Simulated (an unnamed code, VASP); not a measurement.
# CuTe: VASP beside the unnamed code

Wanted: the spread between two codes on one cell, functional and k mesh. Of the first pair: The structure shown is the start of the unnamed-code relaxation below; VASP solves that cell, so the two are compared at the walk's first step.

Main program and level: unnamed code; plane waves, with VASP 6.6.1 beside it; PBE.

## 1. Set-up

The cell holds 4 atoms: 2 Te and 2 Cu. Its edges and angles: a = 4.017 Å, b = 4.017 Å, c = 30.213 Å, α = 90.0°, β = 90.0°, γ = 90.0°. Vacuum lies along c. The height across the vacuum is the one that the program set for its solve, not the one typed.

## 2. The unnamed code: relaxation, PBE

The unnamed code runs on its default PAW (the set named soft_2) files.

The two programs are compared at the cell with which this relaxation starts, whose forces are those of its first step.

The input, input.yaml:

```yaml
crystal:
  lattice:
    - [4.01723152, 0.0, 0.0]
    - [0.0, 4.01723152, 0.0]
    - [0.0, 0.0, 19.01288089]
  atoms:
    - { symbol: Te, position: [0.0, 0.0, 0.58432615] }
    - { symbol: Te, position: [0.5, 0.5, 0.41567385] }
    - { symbol: Cu, position: [0.5, 0.0, 0.5] }
    - { symbol: Cu, position: [0.0, 0.5, 0.5] }
  periodic: [true, true, false]
kpoints:
  mp_grid: { grid: [7, 7, 1] }
scf:
  occupations: { method: fermi_dirac, width: 0.05 }
hamiltonian:
  xc: pbe
  pseudopotentials: { kind: paw }
output:
  forces: true
  stress: true
relax:
  f_tol: 0.02
  max_steps: 50
  cell: {}
```

Launch:

```bash
$ dft run input.yaml --threads 4 --pin off --max-ram 8192MiB --backend cpu --events-out ev --progress --plain --runs-dir out
```

Numbers of over 12 decimals in the logs are rounded to 6 here.

The log of the run:

```text
Warning: crystal.periodic: the lattice vector that does not repeat stood 0.000° off the slab's normal, 19.013 Å along it as the deck builds it. The run solves the slab on a vector along the normal, 30.213 Å long, with every atom where it was (on the deck's vector they left 15.81 Å outside them, and the widest stretch free of ions among them is 1.60 Å). A fractional position that the run reports is one of the run's ce [...]
crystal.periodic: the lattice vector that does not repeat stood 0.000° off the slab's normal, 19.013 Å along it as the deck builds it. The run solves the slab on a vector along the normal, 30.213 Å long, with every atom where it was (on the deck's vector they left 15.81 Å outside them, and the widest stretch free of ions among them is 1.60 Å). A fractional position that the run reports is one of the run's cell, which [...]
Engine: dft, x86_64-unknown-linux-gnu
Pseudopotentials: kind: paw
Pseudopotential: Te, paw, valence charge 16, recommended cutoff 420 eV (normal), Te.paw
Pseudopotential: Cu, paw, valence charge 19, recommended cutoff 420 eV (normal), Cu.paw
Functional definition: PBE
  parameter kappa = 0.804
  parameter beta = 0.066725
  exchange = pbe_x(kappa = kappa, mu = beta*pi^2/3)
  correlation = pbe_c(beta = beta)
Crystal: 4 atoms, lattice volume = 487.584 Å³
Basis set: ecut = 420 eV, 9533 PW (Γ), exchange–correlation on 54×54×432 points (8 copies of the dense FFT grid, shifted against one another)
Bands: 42, of which v1, the nominal top of the filled ones, is band 35 counted from 1 (34 counted from 0)
Symmetry: 16 space group operations
Space group: P4/nmm (ITA 129), of the structure as read, at distance tolerance 7.9e-5 Å
k-points: 10 of 49
Non-local potential: Te, projectors of the file, l = 0: 2, l = 1: 2, l = 2: 2, l = 3: 2
Non-local potential: Cu, projectors of the file, l = 0: 3, l = 1: 2, l = 2: 3, l = 3: 1
PAW form: soft (Blöchl's): semilocal exchange-correlation on the pseudo side does not see the compensation charge
PAW one-centre angular grid: Te, 590 points (default); XC on 64 Gauss nodes
PAW one-centre angular grid: Cu, 590 points (default); XC on 64 Gauss nodes
Initial density: superposition of atomic densities (neutral atoms: chi_scale 0, normalization atom), corrected by the library's trained network
Initial wavefunctions: pseudopotential atomic-orbital guess
Functional: x = pbe(κ = 0.804, μ = 0.219515), c = pbe(β = 0.066725)
SCF iter   1: F=—  HF=-27210.221040 eV  |F-HF|=—  |Δ(HF+E_count)|=         —  Δρ=2.39e-3  dr2=4.60e-2  ethr=1.77e-3  ⟨swp⟩=14.3  Hψ=2590  notcnv=0  defer=10
preconditioner: auto → LDOS  [insulator: Δε(μ)=0.252 eV  Ē_g=8.187 eV  σ=0.050 eV  W_gap=0.75  n_scr=62 (ndim 8)  ℏωp=9.8 eV  f_vac=0.776  D(μ)=2.36/eV (n_scr^D=8)  ε∞_Penn≈2.4  β→1.0]
[...]
SCF iter   3: F=—  HF=-27210.434994 eV  |F-HF|=—  |Δ(HF+E_count)|=   1.68e-2  Δρ=1.40e-3  dr2=7.74e-3  ethr=5.35e-5  ⟨swp⟩=3.5  Hψ=917  notcnv=0  defer=6
SCF iter   4: F=—  HF=-27210.433715 eV  |F-HF|=—  |Δ(HF+E_count)|=   1.28e-3  Δρ=3.56e-4  dr2=7.67e-4  ethr=1.11e-5  ⟨swp⟩=2.9  Hψ=846  notcnv=0  defer=13
SCF iter   5: F=—  HF=-27210.433672 eV  |F-HF|=—  |Δ(HF+E_count)|=   4.24e-5  Δρ=1.09e-4  dr2=2.99e-5  ethr=1.10e-6  ⟨swp⟩=3.5  Hψ=855  notcnv=0  defer=14
SCF iter   6: F=—  HF=-27210.433838 eV  |F-HF|=—  |Δ(HF+E_count)|=   1.66e-4  Δρ=2.77e-5  dr2=2.51e-6  ethr=4.28e-8  ⟨swp⟩=3.2  Hψ=901  notcnv=0  defer=14
SCF iter   7: F=-27210.433838 eV  HF=-27210.433838 eV  |F-HF|=8.23e-7  |Δ(HF+E_count)|=   4.97e-7  Δρ=6.33e-6  dr2=1.67e-7  ethr=5.71e-10  ⟨swp⟩=6.9  Hψ=1866  notcnv=0
SCF 3 converged in 7 iterations: F = -27210.433838 eV  dr2 = 1.67e-7
relax step   3: F+E_penalty+E_count = -27210.43383839 eV  Δ(F+E_penalty+E_count) = -5.675e-2 eV  max|allowed force component| = 2.399e-1 eV/Å  Δτ_max = 0.0674 Å  P = -0.929 N/m  Ω = 440.628 Å³  energy of the carried Pulay correction = +2.738e-3 eV  fix = [c, alpha, beta]  reactions: c +0.000 N/m  (7 SCF iters, dr2 threshold 4.00e-7 eV, accepted)
[...]
relax step   4: F+E_penalty+E_count = -27210.44489279 eV  Δ(F+E_penalty+E_count) = -1.105e-2 eV  max|allowed force component| = 2.872e-2 eV/Å  Δτ_max = 0.0027 Å  P = -0.007 N/m  Ω = 430.799 Å³  energy of the carried Pulay correction = +3.346e-3 eV  fix = [c, alpha, beta]  reactions: c +0.000 N/m  (6 SCF iters, dr2 threshold 4.00e-7 eV, accepted)
[...]
relax step   5: F+E_penalty+E_count = -27210.44498342 eV  Δ(F+E_penalty+E_count) = -9.064e-5 eV  max|allowed force component| = 1.658e-3 eV/Å  Δτ_max = 0.0052 Å  P = +0.001 N/m  Ω = 431.795 Å³  energy of the carried Pulay correction = +3.284e-3 eV  fix = [c, alpha, beta]  reactions: c +0.000 N/m  (7 SCF iters, dr2 threshold 5.15e-8 eV, accepted)
[...]
relax step   6: F+E_penalty+E_count = -27210.44128490 eV  Δ(F+E_penalty+E_count) = +3.699e-3 eV  max|allowed force component| = 1.722e-3 eV/Å  Δτ_max = 0.0000 Å  P = +0.003 N/m  Ω = 431.795 Å³  fix = [c, alpha, beta]  reactions: c +0.000 N/m  stress off target by 3.33e-3 N/m on what of the cell is left free  SCF on the basis re-selected at this cell (its energy is not comparable with the rows above)  (9 SCF iters)
basis re-selected at this cell: Δ(F+E_penalty+E_count) = +3.699e-3 eV, ΔP = +0.003 N/m vs the last step (what re-selecting the basis moved, of the pressure what is left beyond the Pulay correction that the steps carried, after the strain that the cell walked since its last selection, with what the two solves' SCF thresholds leave and, on support functions, any second-order correction that the steps lacked; it is no m [...]
SCF converged after 9 iterations
Free energy (F): -27210.441285 eV
Harris-Foulkes:  -27210.441285 eV  (|F-HF|=4.37e-11)
Internal energy: -27210.424991 eV  (E = F + TS)
E sigma→0 (E₀):  -27210.433138 eV
Entropy (-TS):   -0.016293 eV (-4.073 meV/atom)
Fermi energy:    -4.797424 eV
--- Per-component energies (eV) ---
  E_band       = -2488.596632
  E_kinetic    = 959.099626
  E_local      = -200581.781599  (includes V_loc(G=0)·N_el)
  E_nonlocal   = 164.632590
  E_hartree    = 99539.314192
  E_xc         = -425.803630
  E_vxc        = -436.839237  (∫ρ·V_xc dr)
  E_paw        = -12655.266226  (= ΣΔE_a)
  E_vpaw       = -1672.336785  (= ΣTr[D̂ρ^β])
  E_aug_tail   = 0.000239  (compensation charges beyond the density's cutoff)
  E_ewald      = 85789.379816
  E_smearing   = -0.016293  (= −TS)
  E_closure    = 0.000000  (closes the sum)
  Σ components = -27210.441285   (vs F -27210.441285, Δ=0.00e0)
--- Forces (eV/Å), atoms counted from 1 ---
  atom   1  Te    -0.00000000     0.00000000    -0.00172217
  atom   2  Te    -0.00000000     0.00000000     0.00172217
  atom   3  Cu     0.00000000     0.00000000    -0.00000000
  atom   4  Cu     0.00000000     0.00000000     0.00000000
  max |Σ_I F_I| component: 2.17e-19 eV/Å
--- 2D stress c σ (N/m, compression-positive) ---
        0.003329       0.000000       0.000000
        0.000000       0.003329       0.000000
        0.000000       0.000000       0.000000
  P = ½ c Tr σ = 0.0033 N/m
--- Relaxed structure (5 steps of the walk, 5 accepted, 1 SCFs on fresh bases) ---
  F+E_penalty+E_count = -27210.44128490 eV   max|allowed force component| = 1.722e-3 eV/Å   (the final SCF, on the basis selected at the relaxed cell)
  cell:  # Å, volume = 431.7948 Å³
    - [3.780427, 0, 0.0]
    - [0, 3.780427, 0.0]
    - [0.0, 0.0, 30.213132]
  atoms:
    - { symbol: Te, position: [0, 0, 0.374564] }
    - { symbol: Te, position: [0.5, 0.5, 0.254728] }
    - { symbol: Cu, position: [0.5, 0, 0.314646] }
    - { symbol: Cu, position: [0, 0.5, 0.314646] }
```

Wall time 20 s (4 threads of Intel Xeon 6975P-C (Granite Rapids), shared host); peak memory 0.96 GiB.

The column dr2 measures how far the density is from self-consistency, as an energy; F and HF (Harris–Foulkes) agree once it is small.

## 3. VASP: single point, PBE, start cell, pair 1

The same cell, functional, mesh and smearing now go to VASP, with its own data sets.

Lines of VASP's logs that name or quote its potential files are left out.

The input, INCAR:

```
SYSTEM = CuTe
PREC = Accurate
ENCUT = 520
EDIFF = 1E-06
NELM = 120
ISMEAR = -1
SIGMA = 0.05
LREAL = .FALSE.
ALGO = Normal
GGA = PE
NBANDS = 23
LASPH = .TRUE.
LORBIT = 11
LWAVE = .FALSE.
LCHARG = .FALSE.
ISIF = 2
LDIPOL = .TRUE.
IDIPOL = 3
DIPOL = 0.5 0.5 0.315
LVHAR = .TRUE.
GGA_COMPAT = .FALSE.
NELMDL = -8
```

The input, POSCAR:

```
CuTe
1.0
    4.0172320000      0.0000000000      0.0000000000
    0.0000000000      4.0172320000      0.0000000000
    0.0000000000      0.0000000000     30.2131320000
Te Cu
2 2
Direct
    0.0000000000      0.0000000000      0.3677117288
    0.5000000000      0.5000000000      0.2615801963
    0.5000000000      0.0000000000      0.3146459626
    0.0000000000      0.5000000000      0.3146459626
```

The input, KPOINTS:

```
Automatic mesh
0
Gamma
7 7 1
0 0 0
```

Potentials, in the order of the species: Te and Cu (PBE family, release 64).

Launch:

```bash
$ mpirun -np 1 vasp_std
```

The log of the run:

```text
[banner, memory and clock lines left out]
running    1 mpi-ranks, on    1 nodes
 distrk:  each k-point on    1 cores,    1 groups
 distr:  one band on    1 cores,    1 groups

 POSCAR found type information on POSCAR TeCu
 POSCAR found :  2 types and       4 ions
 LDA part: xc-table for (Slater+PW92), standard interpolation
 POSCAR, INCAR and KPOINTS ok, starting setup
 FFT: planning ... GRIDC
 FFT: planning ... GRID_SOFT
 FFT: planning ... GRID
 WAVECAR not read
 entering main loop
       N       E                     dE             d eps       ncg     rms          rms(c)
DAV:   1     0.249036013577E+03    0.24904E+03   -0.10678E+04   460   0.109E+03
DAV:   2     0.977059128197E+01   -0.23927E+03   -0.22384E+03   509   0.267E+02
DAV:   3    -0.145986035761E+02   -0.24369E+02   -0.23591E+02   673   0.981E+01
DAV:   4    -0.159009401188E+02   -0.13023E+01   -0.12895E+01   610   0.262E+01
DAV:   5    -0.159420078992E+02   -0.41068E-01   -0.41039E-01   729   0.427E+00
DAV:   6    -0.159428193856E+02   -0.81149E-03   -0.81141E-03   648   0.610E-01
DAV:   7    -0.159428498512E+02   -0.30466E-04   -0.30465E-04   729   0.109E-01
DAV:   8    -0.159428508182E+02   -0.96698E-06   -0.96685E-06   605   0.172E-02    0.149E+01
DAV:   9    -0.166466642706E+02   -0.70381E+00   -0.39646E+01   576   0.170E+02    0.122E+01
DAV:  10    -0.136950752643E+02    0.29516E+01   -0.10970E+01   537   0.857E+01    0.372E+00
DAV:  11    -0.137669017403E+02   -0.71826E-01   -0.16372E+00   732   0.237E+01    0.287E+00
DAV:  12    -0.137135869601E+02    0.53315E-01   -0.50602E-01   614   0.203E+01    0.135E+00
DAV:  13    -0.137116377203E+02    0.19492E-02   -0.77275E-02   586   0.887E+00    0.789E-01
DAV:  14    -0.137093237622E+02    0.23140E-02   -0.70735E-03   711   0.153E+00    0.449E-01
[...]
DAV:  18    -0.137080053898E+02   -0.95236E-05   -0.40198E-05   732   0.112E-01    0.532E-02
DAV:  19    -0.137080863210E+02   -0.80931E-04   -0.21885E-05   641   0.394E-02    0.419E-02
DAV:  20    -0.137080978222E+02   -0.11501E-04   -0.37281E-06   586   0.549E-02    0.290E-02
DAV:  21    -0.137081474925E+02   -0.49670E-04   -0.10952E-05   623   0.689E-02    0.143E-02
DAV:  22    -0.137081703356E+02   -0.22843E-04   -0.21458E-06   420   0.299E-02    0.122E-02
DAV:  23    -0.137081774520E+02   -0.71164E-05   -0.10187E-06   399   0.276E-02    0.854E-03
DAV:  24    -0.137081841489E+02   -0.66969E-05   -0.16844E-06   413   0.105E-02    0.577E-03
DAV:  25    -0.137081850522E+02   -0.90337E-06   -0.23930E-07   426   0.880E-03
   1 F= -.13708185E+02 E0= -.13696829E+02  d E =-.227114E-01
```

(Part 1 of 2 ends here.)

[Lines on the potential files, build, host, timing and source positions are cut from VASP's logs without a mark.]

[Logs are printed without paths, hosts, clocks, repeated set-up lines and the standing remarks that a program may print on its own settings, such as how far it seeks lower states.]

[Hosts, paths, dates, database ids (printed as entryN), source tags and the programs' standing remarks are cut or masked in the printed files.]

[VASP runs that did not converge can be left out without a line of their own.]
